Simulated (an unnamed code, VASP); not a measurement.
# Cross-check of HfS3 between VASP and the unnamed code, part 2 of 2

Wanted: the spread between two codes on one cell, functional and k mesh.

VASP 6.6.1 and the unnamed code.

So far. Step 2 (VASP: band structure, HSE06): The k-mesh is coarse for exact exchange; levels may shift by about 0.1 eV on a finer one. Harder data sets than Hf_pv exist (the GW ones), and pressures, volumes and forces can shift noticeably with them.

## (3) the unnamed code: band structure, HSE06

Level of this step: the unnamed code beside VASP: Kohn-Sham DFT, plane waves, HSE06 (unnamed code).

The unnamed code runs on its default PAW (the set named soft_2) files.

The same cell, functional, mesh and smearing now go to the unnamed code, which takes its cutoff from its data sets.

input.yaml reads:

```yaml
crystal:
  lattice:
    - [5.1340115123, 0.0, 0.0]
    - [0.0, 3.59888445, 0.0]
    - [-1.205881944, 0.0, 9.0894540011]
  atoms:
    - { symbol: Hf, position: [0.7150253671, 0.25, 0.3522013354] }
    - { symbol: Hf, position: [0.2849746329, 0.75, 0.6477986646] }
    - { symbol: S, position: [0.4741911717, 0.75, 0.1847290075] }
    - { symbol: S, position: [0.5258088283, 0.25, 0.8152709925] }
    - { symbol: S, position: [0.7624604612, 0.75, 0.5531895672] }
    - { symbol: S, position: [0.2375395388, 0.25, 0.4468104328] }
    - { symbol: S, position: [0.1215191393, 0.25, 0.8141795028] }
    - { symbol: S, position: [0.8784808607, 0.75, 0.1858204972] }
hamiltonian:
  xc: { exchange: pbe, correlation: pbe, exx: { coeff: 0.25, omega: 0.2 } }
  pseudopotentials: { kind: paw }
kpoints:
  mp_grid: { grid: [3, 4, 2] }
  band_path:
    path:
      - [0.0, 0.0, 0.0]
      - [0.0, 0.0, 0.5]
      - [-0.47133, 0.0, 0.61071]
      - [-0.5, 0.0, 0.5]
      - [-0.5, 0.5, 0.5]
      - [-0.52867, 0.5, 0.38929]
      - [-0.5, 0.5, 0.0]
      - [-0.5, 0.0, 0.0]
      - [-0.52867, 0.0, 0.38929]
      - [0.0, 0.5, 0.5]
      - [0.0, 0.5, 0.0]
      - [0.0, 0.5, 0.5]
    npoints: 1
scf:
  occupations: { method: gaussian, width: 0.03 }
  n_extra_bands: 10
output:
  forces: true
  stress: true
  eigenvalues: true
```

On the command line:

```
> dft run input.yaml --threads 4 --pin off --max-ram 9216MiB --backend cpu --events-out ev --progress --plain --runs-dir out
```

Numbers of over 12 decimals in the logs are rounded to 6 here.

Log:

```text
Warning: output.stress: scf.convergence.dr2_threshold = 1e-7 eV (the SCF's general default) is looser than the 8e-10 eV advised for a printed stress (1e-10 eV for each atom of the cell: 8). What an SCF threshold leaves in a stress goes as its square root, and in the free energy as the threshold itself, and one threshold admits the most on a small cell: [figures from the program's tests cut] Set scf.convergence.dr2_threshold to 8e-10 eV or tighter. The threshold is an SCF's pass mark: one that does not reach it within its budget of iterations ends unconverged, or closes short of it on a stop that the run arms, and scf.convergence.dr2_threshold's page says what that costs each kind of run
Warning: output.stress: scf.exx.energy_threshold = 1e-6 eV is looser than the 8e-8 eV advised for a stress under a hybrid functional (1e-8 eV for each atom of the cell: 8). Every SCF of the exchange loop can meet its threshold on dr2 while the loop round them stops early: no threshold on dr2 bounds what that leaves in the stress. Set scf.exx.energy_threshold to 8e-8 eV or tighter. The threshold is the loop's pass mark: a loop that does not reach it within its budget of cycles ends unconverged, and scf.exx.energy_threshold's page has the law
scf.n_extra_bands = 10 over 44 filled bands (N_el = 88.0): the run solves 54 bands
Engine: dft, aarch64-unknown-linux-gnu
Pseudopotentials: kind: paw
Pseudopotential: Hf, paw, valence charge 26, recommended cutoff 420 eV (normal), Hf.paw
Pseudopotential: S, paw, valence charge 6, recommended cutoff 420 eV (normal), S.paw
Functional definition: unnamed
  parameter a_1 = 0.25
  parameter omega_1 = 0.2/angstrom
  exchange = pbe_x + (-a_1)*pbe_x_sr(omega_1) + a_1*exact_x_sr(omega_1)
  correlation = pbe_c
Crystal: 8 atoms, lattice volume = 167.943 Å³
Basis set: ecut = 420 eV, 3297 PW (Γ), exchange–correlation on 72×50×128 points (8 copies of the dense FFT grid, shifted against one another)
Bands: 54, of which v1, the nominal top of the filled ones, is band 44 counted from 1 (43 counted from 0)
Symmetry: 4 space group operations
Space group: P21/m (ITA 11), of the structure as read, at distance tolerance 5.5e-5 Å
k-points: 12 of 24
Non-local potential: Hf, projectors of the file, l = 0: 3, l = 1: 2, l = 2: 2, l = 3: 3
Non-local potential: S, projectors of the file, l = 0: 2, l = 1: 2, l = 2: 2
PAW form: soft (Blöchl's): semilocal exchange-correlation on the pseudo side does not see the compensation charge
PAW frozen core: Hf, regenerated for the run's functional, and the local potential with it (the file was generated under x = pbe(κ = 0.804, μ = 0.219515), c = pbe(β = 0.066725))
PAW frozen core: S, regenerated for the run's functional, and the local potential with it (the file was generated under x = pbe(κ = 0.804, μ = 0.219515), c = pbe(β = 0.066725))
PAW one-centre angular grid: Hf, 590 points (default); XC on 64 Gauss nodes
PAW one-centre angular grid: S, 110 points (default); XC on 64 Gauss nodes
Initial density: superposition of atomic densities (neutral atoms: chi_scale 0, normalization atom), corrected by the library's trained network
Initial wavefunctions: pseudopotential atomic-orbital guess
Functional: x = pbe(κ = 0.804, μ = 0.219515), c = pbe(β = 0.066725), warm-up for x = pbe(κ = 0.804, μ = 0.219515) + 0.25 (exact − pbe) at short range (hse, ω = 0.2 Å⁻¹), c = pbe(β = 0.066725)
SCF iter   1: F=—  HF=-36864.485943 eV  |F-HF|=—  |Δ(HF+E_count)|=         —  Δρ=3.85e-3  dr2=4.89e-2  ethr=1.77e-3  ⟨swp⟩=7.0  Hψ=2753  notcnv=0
preconditioner: auto → none  [insulator: Δε(μ)=1.133 eV  Ē_g=11.698 eV  σ=0.030 eV  W_gap=1.00  n_scr=40 (ndim 8)  ℏωp=24.3 eV  f_vac=0.086  D(μ)=0.00/eV (n_scr^D=0)]
SCF iter   2: F=—  HF=-36864.498097 eV  |F-HF|=—  |Δ(HF+E_count)|=   1.22e-2  Δρ=3.38e-3  dr2=1.01e-1  ethr=5.56e-5  ⟨swp⟩=6.2  Hψ=2070  notcnv=0  defer=4
SCF iter   3: F=—  HF=-36864.482986 eV  |F-HF|=—  |Δ(HF+E_count)|=   1.51e-2  Δρ=1.47e-3  dr2=7.39e-3  ethr=5.56e-5  ⟨swp⟩=5.7  Hψ=1804  notcnv=0  defer=1
iter 4 solved again at ethr=4.52e-7 eV; its pass at ethr=8.40e-6 eV (dr2=3.98e-4 eV) is discarded
SCF iter   4: F=—  HF=-36864.483442 eV  |F-HF|=—  |Δ(HF+E_count)|=   4.56e-4  Δρ=6.52e-4  dr2=4.15e-4  ethr=4.52e-7  ⟨swp⟩=3.8  Hψ=2758  notcnv=0  defer=1
SCF iter   5: F=-36864.483967 eV  HF=-36864.483946 eV  |F-HF|=2.10e-5  |Δ(HF+E_count)|=   5.04e-4  Δρ=1.83e-4  dr2=3.64e-5  ethr=4.52e-7  ⟨swp⟩=3.4  Hψ=1433  notcnv=0
SCF 1 stopped early in 5 iterations: F = -36864.483967 eV  dr2 = 3.64e-5
  greatest PAW one-centre occupation: 0.998 electrons in one spin orbital (limit 2), on the Hf atom at site 1 (counted from 0), in its partial waves of l = 0
Initial density: handed on by an earlier stage of this run
Initial wavefunctions: those handed on with the density
Functional: x = pbe(κ = 0.804, μ = 0.219515) + 0.25 (exact − pbe) at short range (hse, ω = 0.2 Å⁻¹), c = pbe(β = 0.066725)
[...]
SCF iter   9: F=-36868.935527 eV  HF=-36868.935528 eV  |F-HF|=1.05e-6  |Δ(HF+E_count)|=   2.49e-5  Δρ=1.93e-5  dr2=1.99e-6  ethr=1.17e-8  ⟨swp⟩=4.0  Hψ=1780  notcnv=0
SCF 2 stopped early in 9 iterations: F = -36868.935527 eV  dr2 = 1.99e-6
  Residual-converged pass: ⟨swp⟩=4.0  Hψ=1703  notcnv=0  max |occ|·‖R‖ = 6.0e-6 eV (tolerance 6.7e-6 eV)  dr2=1.98e-6  dr2_onsite=3.86e-8  max |Δocc| = 0.0e0
  greatest PAW one-centre occupation: 1.002 electrons in one spin orbital (limit 2), on the Hf atom at site 1 (counted from 0), in its partial waves of l = 0
hybrid outer 1: dexx = +3.741e-2 eV, tail = 2.16e-3 eV
Exchange kernel: α = 0.2500, screened, ω = 0.2000 Å⁻¹, Wigner–Seitz truncation, v(0) = 1109.8692 eV·Å³, q-mesh 3×4×2, nearest image of the exchange supercell L = 14.40 Å, pair-density grid 24×18×40, without the augmentation charges, whose exchange is taken in its separable form by FFT convolution over the k-point mesh (sized by the pseudopotential files, 36×25×64 at the most), smooth part of the exact exchange by density-matrix convolution
Frozen-core exchange: fock
SCF iter   1: F=—  HF=-36868.935044 eV  |F-HF|=—  |Δ(HF+E_count)|=         —  Δρ=8.18e-5  dr2=1.76e-5  ethr=1.23e-5  ⟨swp⟩=3.8  Hψ=1342  notcnv=0
preconditioner: auto → none  [insulator: Δε(μ)=2.015 eV  Ē_g=14.328 eV  σ=0.030 eV  W_gap=1.00  n_scr=40 (ndim 8)  ℏωp=24.3 eV  f_vac=0.090  D(μ)=0.00/eV (n_scr^D=0)]
SCF iter   2: F=—  HF=-36868.935043 eV  |F-HF|=—  |Δ(HF+E_count)|=   1.53e-6  Δρ=2.99e-5  dr2=1.23e-6  ethr=1.90e-8  ⟨swp⟩=4.2  Hψ=1510  notcnv=0
SCF iter   3: F=—  HF=-36868.935047 eV  |F-HF|=—  |Δ(HF+E_count)|=   3.97e-6  Δρ=1.20e-5  dr2=3.83e-7  ethr=6.91e-10  ⟨swp⟩=4.6  Hψ=2143  notcnv=0
SCF iter   4: F=—  HF=-36868.935047 eV  |F-HF|=—  |Δ(HF+E_count)|=   8.88e-8  Δρ=2.32e-6  dr2=2.57e-8  ethr=3.91e-10  ⟨swp⟩=3.0  Hψ=1363  notcnv=0
SCF iter   5: F=—  HF=-36868.935047 eV  |F-HF|=—  |Δ(HF+E_count)|=   1.48e-7  Δρ=1.84e-6  dr2=7.74e-9  ethr=8.19e-12  ⟨swp⟩=5.2  Hψ=2360  notcnv=0
SCF iter   6: F=-36868.935047 eV  HF=-36868.935047 eV  |F-HF|=5.09e-10  |Δ(HF+E_count)|=   8.05e-9  Δρ=6.38e-7  dr2=7.10e-10  ethr=6.36e-12  ⟨swp⟩=5.1  Hψ=1530  notcnv=0
SCF 3 converged in 6 iterations: F = -36868.935047 eV  dr2 = 7.10e-10
  Residual-converged pass: ⟨swp⟩=3.1  Hψ=1390  notcnv=0  max |occ|·‖R‖ = 8.6e-7 eV (tolerance 8.9e-7 eV)  dr2=7.13e-10  dr2_onsite=7.27e-11  max |Δocc| = 0.0e0
hybrid outer 2: dexx = +4.204e-6 eV, tail = 1.51e-7 eV, Δε = 5.93e-3 eV (about 1.92e-4 eV left of the loop's levels), ΔF = 9.09e-3 eV/Å (tail 1.38e-3)
Exchange kernel: α = 0.2500, screened, ω = 0.2000 Å⁻¹, Wigner–Seitz truncation, v(0) = 1109.8692 eV·Å³, q-mesh 3×4×2, nearest image of the exchange supercell L = 14.40 Å, pair-density grid 24×18×40, without the augmentation charges, whose exchange is taken in its separable form by FFT convolution over the k-point mesh (sized by the pseudopotential files, 36×25×64 at the most), smooth part of the exact exchange by density-matrix convolution
Frozen-core exchange: fock
SCF iter   1: F=—  HF=-36868.935046 eV  |F-HF|=—  |Δ(HF+E_count)|=         —  Δρ=3.20e-6  dr2=1.31e-8  ethr=8.58e-10  ⟨swp⟩=7.5  Hψ=1654  notcnv=0
SCF iter   2: F=-36868.935046 eV  HF=-36868.935046 eV  |F-HF|=6.11e-10  |Δ(HF+E_count)|=   1.99e-9  Δρ=7.46e-7  dr2=1.32e-9  ethr=1.09e-11  ⟨swp⟩=3.6  Hψ=1532  notcnv=0
SCF 4 converged in 2 iterations: F = -36868.935046 eV  dr2 = 1.32e-9
  Residual-converged pass: ⟨swp⟩=3.0  Hψ=1337  notcnv=0  max |occ|·‖R‖ = 1.6e-6 eV (tolerance 1.6e-6 eV)  dr2=1.33e-9  dr2_onsite=2.02e-10  max |Δocc| = 0.0e0
hybrid outer 3: dexx = +3.996e-9 eV, tail = 3.53e-9 eV, Δε = 1.19e-4 eV (about 2.34e-5 eV left of the loop's levels), ΔF = 1.30e-4 eV/Å (tail 2.35e-4)
NSCF: frozen V_eff on 12 k-points
hybrid SCF converged: 3 outer / 17 inner (+5 warm-up), last move |dexx| = 4.00e-9 eV, tail = 3.53e-9 eV
Stability not checked: this state was not tested for a lower state beside it, because the functional holds exact exchange (a hybrid, or Hartree-Fock), whose exchange loop this test does not read (fock_operator; see scf.lower_state_search)
Free energy (F): -36868.935046 eV
Frozen-core exchange: fock
Harris-Foulkes:  -36868.935046 eV  (|F-HF|=6.11e-10)
Internal energy: -36868.935046 eV  (E = F + TS)
E sigma→0 (E₀):  -36868.935046 eV
Fermi energy:    9.181224 eV
--- Per-component energies (eV) ---
  E_band       = -601.518798
  E_kinetic    = 1478.461292
  E_local      = -18528.597241  (includes V_loc(G=0)·N_el)
  E_nonlocal   = -2347.012474
  E_hartree    = 8589.550207
  E_xc         = -940.346592
  E_vxc        = -841.122956  (∫ρ·V_xc dr)
  E_exx        = -299.909022  (= α·E_x^exact, valence–valence)
  E_paw        = -17373.340947  (= ΣΔE_a)
  E_vpaw       = 3057.469827  (= ΣTr[D̂ρ^β])
  E_aug_tail   = 0.000007  (compensation charges beyond the density's cutoff)
  E_ewald      = -7449.485360
  E_core_change = 1.745081  (= ΣΔE_core)
  E_smearing   = -0.000000  (= −TS)
  E_closure    = 0.000002  (closes the sum)
  Σ components = -36868.935046   (vs F -36868.935046, Δ=0.00e0)
--- Forces (eV/Å), atoms counted from 1 ---
  atom   1  Hf    -0.00073605    -0.00000000     0.00130969
  atom   2  Hf     0.00073605     0.00000000    -0.00130969
  atom   3  S     -0.04177847    -0.00000000    -0.24835476
  atom   4  S      0.04177847     0.00000000     0.24835476
  atom   5  S      0.00102988     0.00000000     0.05098171
  atom   6  S     -0.00102988    -0.00000000    -0.05098171
  atom   7  S     -0.05172347    -0.00000000     0.27309382
  atom   8  S      0.05172347     0.00000000    -0.27309382
  max |Σ_I F_I| component: 0.00e0 eV/Å
--- Stress (GPa, compression-positive) ---
        0.574370      -0.000000      -0.023784
       -0.000000       2.313414       0.000000
       -0.023784       0.000000       3.472708
  P = ⅓ Tr σ = 2.1202 GPa (21.202 kbar)
--- Band table (eV; the first three rows and the last of 12) ---
  k-point 0: bands = [... 40 lower, 7.6536, 7.7189, 7.9410, 8.1736, 10.2706, 11.0462, 12.9974, 13.0139, ... 6 higher]
  k-point 1: bands = [... 40 lower, 7.7098, 7.7470, 7.9032, 8.1458, 10.1889, 11.1313, 12.9762, 13.0272, ... 6 higher]
  k-point 2: bands = [... 40 lower, 6.7665, 7.1738, 7.3241, 7.4697, 11.9248, 12.2897, 13.2396, 13.2835, ... 6 higher]
  k-point 11: bands = [... 40 lower, 6.5785, 6.5785, 7.0120, 7.0120, 11.7774, 11.7774, 12.5683, 12.5683, ... 6 higher]
```

The job ended after 2.1 min (4 threads of Arm Neoverse V1, shared host; peak memory 2.2 GiB; 7.7 min of CPU time).

## (4) Comparison

Known differences besides the PAW data sets themselves: exact exchange at q = 0 is treated differently, which shows on coarse meshes; VASP keeps PBE cores, the unnamed code makes them for the functional; the data sets hold 88 valence electrons in the unnamed code (default PAW (the set named soft_2) files) and 56 in VASP; the cutoff is 420 eV in the unnamed code and 350 eV in VASP; VASP takes a coarser grid for exact exchange (PRECFOCK = Fast). Total energies have different zeros and are not compared.

Compared:

| quantity | unnamed code | VASP | difference |
| --- | --- | --- | --- |
| gap over the path points (eV) | 2.015 | 1.991 | +0.024 |

Forces (eV/Å; atoms numbered as in POSCAR):

```csv
atom,"unnamed code x, y, z","VASP x, y, z"
Hf1,"-0.001, 0.000, 0.001","0.000, 0.000, -0.022"
Hf2,"0.001, 0.000, -0.001","0.000, 0.000, 0.022"
S3,"-0.042, 0.000, -0.248","0.201, 0.000, -0.148"
S4,"0.042, 0.000, 0.248","-0.201, 0.000, 0.148"
S5,"0.001, 0.000, 0.051","0.001, 0.000, -0.034"
S6,"-0.001, 0.000, -0.051","-0.001, 0.000, 0.034"
S7,"-0.052, 0.000, 0.273","0.192, 0.000, 0.175"
S8,"0.052, 0.000, -0.273","-0.192, 0.000, -0.175"
```

Levels at points of the path, from each program's valence-band top (eV; 4 filled, then empty):

```
k (reciprocal lattice)                                 unnamed                                    VASP
     0.000 0.000 0.000   -0.52 -0.46 -0.23 0.00 2.10 2.87 4.82   -0.53 -0.46 -0.23 0.00 2.07 2.84 4.78
     0.000 0.000 0.500  -0.46 -0.43 -0.27 -0.03 2.02 2.96 4.80  -0.47 -0.44 -0.27 -0.03 1.99 2.93 4.76
    -0.471 0.000 0.611  -0.99 -0.54 -0.34 -0.31 2.49 2.63 2.88  -0.99 -0.55 -0.35 -0.32 2.49 2.62 2.85
    -0.500 0.000 0.500  -1.01 -0.61 -0.34 -0.32 2.47 2.64 2.87  -1.02 -0.62 -0.35 -0.32 2.47 2.64 2.84
    -0.500 0.500 0.500  -1.66 -1.66 -1.22 -1.22 2.81 2.81 4.68  -1.66 -1.66 -1.22 -1.22 2.83 2.83 4.65
    -0.529 0.500 0.389  -1.65 -1.65 -1.20 -1.20 2.84 2.84 4.63  -1.66 -1.66 -1.21 -1.21 2.85 2.85 4.60
    -0.500 0.500 0.000  -1.73 -1.73 -1.13 -1.13 2.80 2.80 4.61  -1.73 -1.73 -1.13 -1.13 2.81 2.81 4.57
    -0.500 0.000 0.000  -0.65 -0.30 -0.30 -0.28 2.48 2.64 2.84  -0.65 -0.31 -0.31 -0.28 2.48 2.64 2.81
    -0.529 0.000 0.389  -0.99 -0.54 -0.34 -0.31 2.49 2.63 2.88  -0.99 -0.55 -0.35 -0.32 2.49 2.62 2.85
     0.000 0.500 0.500  -2.13 -2.13 -0.92 -0.92 4.81 4.81 5.24  -2.12 -2.12 -0.93 -0.93 4.78 4.78 5.19
```

The forces differ by 110 meV/Å r.m.s., which is 105.4 % of the r.m.s. force of 0.10 eV/Å (both taken over all components). Among the levels compared (up to four filled and three empty ones at each point), filled levels agree within 13 meV and empty ones within 48 meV.

## (5) Looking for the cause

The difference is large enough to ask for its cause, so further runs change the set-up of one program at a time, as the table lists.

| run | r.m.s. force difference (meV/Å) |
| --- | --- |
| as above | 110 |
| cores kept as stored, as VASP does | 106 |
| unnamed code's larger PAW set (cutoff 620 eV) | 110 |
| norm-conserving potentials (cutoff 789 eV) | 125 |

Wall times of the further runs, in the table's order: the unnamed code 2.1 min, the unnamed code 7.7 min and the unnamed code 4.3 min, on 4 threads of Arm Neoverse V1, shared host.

## (6) Summary of results

```
r.m.s. force difference (band structure, HSE06) : 110 meV/Å
```

In words: The r.m.s. force difference is 110 meV/Å (band structure, HSE06), beyond the 12 meV/Å picked in this series as the mark of a large difference. For band structure, HSE06: no further run halves the r.m.s. force difference; only the unnamed code's side was varied, and the unnamed code's runs with other potentials lie closer to each other than to VASP, which for this quantity points to VASP's side; this was not tested here. How closely two codes agree says nothing of how well the functional describes the real material.

[Lines on the potential files, build, host, timing and source positions are cut from VASP's logs without a mark.]

[Logs are printed without paths, hosts, clocks, repeated set-up lines and the standing remarks that a program may print on its own settings, such as how far it seeks lower states.]

[Hosts, paths, dates, database ids (printed as entryN), source tags and the programs' standing remarks are cut or masked in the printed files.]
